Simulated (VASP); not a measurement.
# CaMg (P-6m2) in VASP: notebook, part 2 of 2

VASP 6.6.1.

### 3 Single point, PBEsol

This run uses another cell than the first one, of 31.16 Å³/atom.

File INCAR:

```
PREC = Accurate ; ENCUT = 600
EDIFF = 1E-6 ; ISMEAR = 0
SIGMA = 0.15 ; LREAL = False
LASPH = True ; NELM = 120
ALGO = Normal ; ISIF = 2
LWAVE = False ; LCHARG = True
GGA = PS ; LELF = True
LVHAR = True ; NBANDS = 13
GGA_COMPAT = False
```

File KPOINTS:

```
regular mesh
0
Gamma
  15 15 8
```

File POSCAR:

```
CaMg
1.0
    3.6080000000      0.0000000000      0.0000000000
   -1.8040000000      3.1246196569      0.0000000000
    0.0000000000      0.0000000000      5.5280496785
Ca Mg
1 1
Direct
    0.0000000000      0.0000000000      0.5000000000
    0.6666666667      0.3333333333      0.0000000000
```

Potentials or basis: VASP PAW PBE potentials, release 64 (Ca_sv, Mg).

Command:

```bash
$ cat potpaw_PBE.64/Ca_sv/POTCAR potpaw_PBE.64/Mg/POTCAR > POTCAR
$ mpirun -np 1 vasp_std > vasp.out
```

Run time: 3.2 min. Hardware: 1 thread of Intel Xeon 8259CL, shared host; peak memory 0.31 GiB.

The run converged. Its results:

* Free energy: -3.7545 eV
* Pressure: 0.5 GPa
* Band gap on the k mesh: zero (bands 6 and 7 overlap by 0.74 eV)

Stress tensor (GPa, compression positive):
```
0.54 0.00 0.00
0.00 0.54 0.00
0.00 0.00 0.33
```

Levels at points of the mesh, in eV from the Fermi level:
| k point | band 3 | band 4 | band 5 | band 6 | band 7 | band 8 | band 9 | band 10 |
| --- | --- | --- | --- | --- | --- | --- | --- | --- |
| (0.00, 0.00, 0.00) | -22.38 | -22.38 | -5.30 | -0.80 | -0.33 | 2.69 | 2.69 | 4.03 |
| (0.00, 0.00, 0.50) | -22.38 | -22.38 | -4.34 | -3.47 | 1.60 | 2.72 | 2.72 | 3.90 |

Caveat: the PAW data sets were made with another functional, which shifts forces and pressure a little.

### 4 Single point, PBEsol

This run uses another cell than the first one, of 31.41 Å³/atom.

File INCAR:

```
SYSTEM = CaMg
PREC = Accurate ; ENCUT = 600
EDIFF = 1E-6 ; ISMEAR = 0
SIGMA = 0.15 ; LREAL = .False.
LASPH = .True. ; NELM = 120
ALGO = Normal ; ISIF = 2
LWAVE = .False. ; LCHARG = .False.
GGA = PS ; NBANDS = 13
GGA_COMPAT = .False.
```

File KPOINTS:

```
Automatic mesh
0
Gamma
  15 15 8
  0 0 0
```

File POSCAR:

```
CaMg
1.0
    3.5351000000      0.0000000000      0.0000000000
   -1.7675500000      3.0614864049      0.0000000000
    0.0000000000      0.0000000000      5.8045000000
Ca Mg
1 1
Direct
    0.0000000000      0.0000000000      0.5000000000
    0.6666666667      0.3333333333      0.0000000000
```

Command:

```bash
$ cat potpaw_PBE.64/Ca_sv/POTCAR potpaw_PBE.64/Mg/POTCAR > POTCAR
$ mpirun -np 1 vasp_std > vasp.out
```

It took 2.6 min on 1 thread of Intel Xeon 8259CL, shared host; peak memory 0.3 GiB.

It converged, with:

| Property | Result |
| --- | --- |
| Free energy | -3.7258 eV |
| Pressure | 0.0 GPa |
| Band gap on the k mesh | zero (bands 6 and 7 overlap by 0.97 eV) |

Stress tensor (GPa, compression positive):
```
 1.06  0.00  0.00
 0.00  1.06  0.00
 0.00  0.00 -2.00
```

Levels at points of the mesh, in eV from the Fermi level:
```csv
k point,band 2,band 3,band 4,band 5,band 6,band 7,band 8,band 9,band 10,band 11
"(0.00, 0.00, 0.00)",-22.49,-22.38,-22.38,-5.28,-1.13,-0.67,2.72,2.72,4.16,4.16
"(0.00, 0.00, 0.50)",-22.50,-22.38,-22.38,-4.46,-3.55,1.24,2.73,2.73,4.08,4.08
```

Caveat: the PAW data sets were made with another functional, which shifts forces and pressure a little.

### 5 Single point, PBEsol

This run uses another cell than the first one, of 31.35 Å³/atom.

File INCAR:

```
SYSTEM = CaMg
PREC     = Accurate       ! precision mode
ENCUT    = 600            ! plane-wave cutoff, eV
EDIFF    = 1E-6           ! SCF threshold, eV
ISMEAR   = 0              ! smearing method
SIGMA    = 0.15           ! smearing width, eV
LREAL    = .FALSE.        ! projectors in reciprocal space
LASPH    = .TRUE.         ! aspherical terms in the spheres
NELM     = 120            ! most SCF steps
ALGO     = Normal         ! electronic algorithm
ISIF     = 2              ! what is computed and relaxed
LWAVE    = .FALSE.        ! write WAVECAR
LCHARG   = .TRUE.         ! write CHGCAR
GGA      = PS             ! functional
LELF     = .TRUE.         ! ELF
LVHAR    = .TRUE.       
NBANDS   = 13             ! bands
GGA_COMPAT= .FALSE.
```

File KPOINTS:

```
regular mesh
0
G
  15 15 8
  0 0 0
```

File POSCAR:

```
CaMg
1.0
    3.6808000000      0.0000000000      0.0000000000
   -1.8404000000      3.1876663062      0.0000000000
    0.0000000000      0.0000000000      5.3438000000
Ca Mg
1 1
Direct
    0.0000000000      0.0000000000      0.5000000000
    0.6666666667      0.3333333333      0.0000000000
```

Potentials or basis: VASP PAW PBE potentials, release 64 (Ca_sv, Mg).

Command:

```bash
$ cat potpaw_PBE.64/Ca_sv/POTCAR potpaw_PBE.64/Mg/POTCAR > POTCAR
$ mpirun -np 1 vasp_std > vasp.out
```

OUTCAR:

```text
SYSTEM = CaMg
   PREC = Accurate
   ENCUT = 600
   EDIFF = 1E-6
   ISMEAR = 0
   LREAL = .FALSE.
   LASPH = .TRUE.
   NELM = 120
   ISIF = 2
   GGA = PS

 ion  position               nearest neighbor table
   1  0.000  0.000  0.500-   2 3.41   2 3.41   2 3.41   2 3.41   2 3.41   2 3.41
   2  0.667  0.333  0.000-   1 3.41   1 3.41   1 3.41   1 3.41   1 3.41   1 3.41

  LATTYP: Found a hexagonal cell.
 ALAT       =     3.6808000000
 C/A-ratio  =     1.4518039557

  Lattice vectors:

 A1 = (   3.6808000000,   0.0000000000,   0.0000000000)
 A2 = (  -1.8404000000,   3.1876663062,   0.0000000000)
 A3 = (   0.0000000000,   0.0000000000,   5.3438000000)

Analysis of symmetry for initial positions (statically):
=====================================================================
 Subroutine PRICEL returns:
 Original cell was already a primitive cell.

 Routine SETGRP: Setting up the symmetry group for a
 hexagonal supercell.

 Subroutine GETGRP returns: Found 12 space group operations
 (whereof 12 operations were pure point group operations)
 out of a pool of 24 trial point group operations.

The static configuration has the point symmetry D_3h.
[... 175 lines left out ...]
      5      -3.0518      2.00000
      6       1.6719      2.00000
      7       2.1879      1.35241
      8       4.8684      0.00000
      9       4.8684      0.00000
     10       6.1292      0.00000
     11       6.1292      0.00000
     12       7.3920      0.00000
     13      11.0153      0.00000
[... 354 lines left out ...]
  band No.  band energies     occupation
      1     -39.1563      2.00000
      2     -20.3514      2.00000
      3     -20.2636      2.00000
      4     -20.2516      2.00000
      5       0.7446      2.00000
      6       1.1170      2.00000
      7       2.8172      0.00000
      8       2.9563      0.00000
      9       4.3729      0.00000
     10       5.5576      0.00000
     11       5.8819      0.00000
     12       7.1943      0.00000
     13       7.2015      0.00000

 [... further k-points ...]

------------------------ aborting loop because EDIFF is reached ----------------------------------------

  FORCE on cell =-STRESS in cart. coord.  units (eV):
  Direction    XX          YY          ZZ          XY          YZ          ZX
  --------------------------------------------------------------------------------------
  -------------------------------------------------------------------------------------
  Total        0.0674270      0.0674270      0.5406065      0.0000000     -0.0000000      0.0000000
  in kB        1.7229757      1.7229757     13.8142268      0.0000000     -0.0000000      0.0000000
  external PRESSURE =       5.7533927 kB  Pullay stress =       0.0000000 kB

 VOLUME and BASIS-vectors are now :
 -----------------------------------------------------------------------------
  energy-cutoff  :      600.00
  volume of cell :       62.70
      direct lattice vectors                 reciprocal lattice vectors
     3.680800000  0.000000000  0.000000000     0.271680070  0.156854561  0.000000000
    -1.840400000  3.187666306  0.000000000     0.000000000  0.313709123  0.000000000
     0.000000000  0.000000000  5.343800000     0.000000000  0.000000000  0.187132752

 POSITION                                       TOTAL-FORCE (eV/Angst)
 -----------------------------------------------------------------------------------
      0.00000      0.00000      2.67190        -0.000000      0.000000      0.000000
      1.84040      1.06256      0.00000         0.000000     -0.000000      0.000000
 -----------------------------------------------------------------------------------
    total drift:                                0.000000     -0.000000     -0.000000

  FREE ENERGIE OF THE ION-ELECTRON SYSTEM (eV)
  ---------------------------------------------------
  free  energy   TOTEN  =        -3.7473916988 eV

  energy  without entropy=       -3.7297484192  energy(sigma->0) =       -3.73857006
```

OSZICAR:

```text
N       E                     dE             d eps       ncg     rms          rms(c)
DAV:   1     0.812178854872E+02    0.81218E+02   -0.60443E+03  3510   0.873E+02
DAV:   2     0.220343923321E+00   -0.80998E+02   -0.79630E+02  4005   0.222E+02
DAV:   3    -0.379361576942E+01   -0.40140E+01   -0.39749E+01  6553   0.394E+01
DAV:   4    -0.387841725061E+01   -0.84801E-01   -0.84698E-01  4287   0.524E+00
DAV:   5    -0.388110397691E+01   -0.26867E-02   -0.26863E-02  5300   0.680E-01    0.234E+00
DAV:   6    -0.375936188767E+01    0.12174E+00   -0.26929E-01  4324   0.227E+00    0.150E+00
DAV:   7    -0.374961001464E+01    0.97519E-02   -0.36255E-02  4750   0.112E+00    0.700E-01
DAV:   8    -0.374740895257E+01    0.22011E-02   -0.55284E-03  4013   0.775E-01    0.381E-02
DAV:   9    -0.374738871006E+01    0.20243E-04   -0.40226E-04  5679   0.111E-01    0.337E-02
DAV:  10    -0.374739410115E+01   -0.53911E-05   -0.33443E-05  4023   0.610E-02    0.123E-02
DAV:  11    -0.374739161888E+01    0.24823E-05   -0.42327E-06  4171   0.221E-02    0.406E-03
DAV:  12    -0.374739169883E+01   -0.79948E-07   -0.63995E-08  2290   0.207E-03
   1 F= -.37473917E+01 E0= -.37385701E+01  d E =-.176433E-01
```

Wall time 3.3 min (1 thread of Intel Xeon 8259CL, shared host); peak memory 0.31 GiB.

What came out:

```
Free energy            : -3.7474 eV
Pressure               : 0.6 GPa
Band gap on the k mesh : zero (bands 6 and 7 overlap by 0.83 eV)
```

Stress tensor (GPa, compression positive):
```
0.17 0.00 0.00
0.00 0.17 0.00
0.00 0.00 1.38
```

Caveat: the PAW data sets were made with another functional, which shifts forces and pressure a little.

### 6 Summary

| cell | gap on the mesh (eV) | pressure (GPa) |
| --- | --- | --- |
| a = 3.644, b = 3.644, c = 5.436 Å, angles 90.0, 90.0, 120.0°, 2 atoms | none | 0.5 |
| a = 3.608, b = 3.608, c = 5.528 Å, angles 90.0, 90.0, 120.0°, 2 atoms | none | 0.5 |
| a = 3.535, b = 3.535, c = 5.804 Å, angles 90.0, 90.0, 120.0°, 2 atoms | none | 0.0 |
| a = 3.681, b = 3.681, c = 5.344 Å, angles 90.0, 90.0, 120.0°, 2 atoms | none | 0.6 |

Alike in all rows: task single point; level PBEsol; potentials or basis VASP PAW PBE potentials, release 64 (Ca_sv, Mg); no spin polarisation; k mesh 15 × 15 × 8; cutoff (eV) 600; smearing gaussian 0.15 eV.

Caveats: the PAW data sets were made with another functional, which shifts forces and pressure a little.

Absolute energies hang on the potentials; compare differences alone.
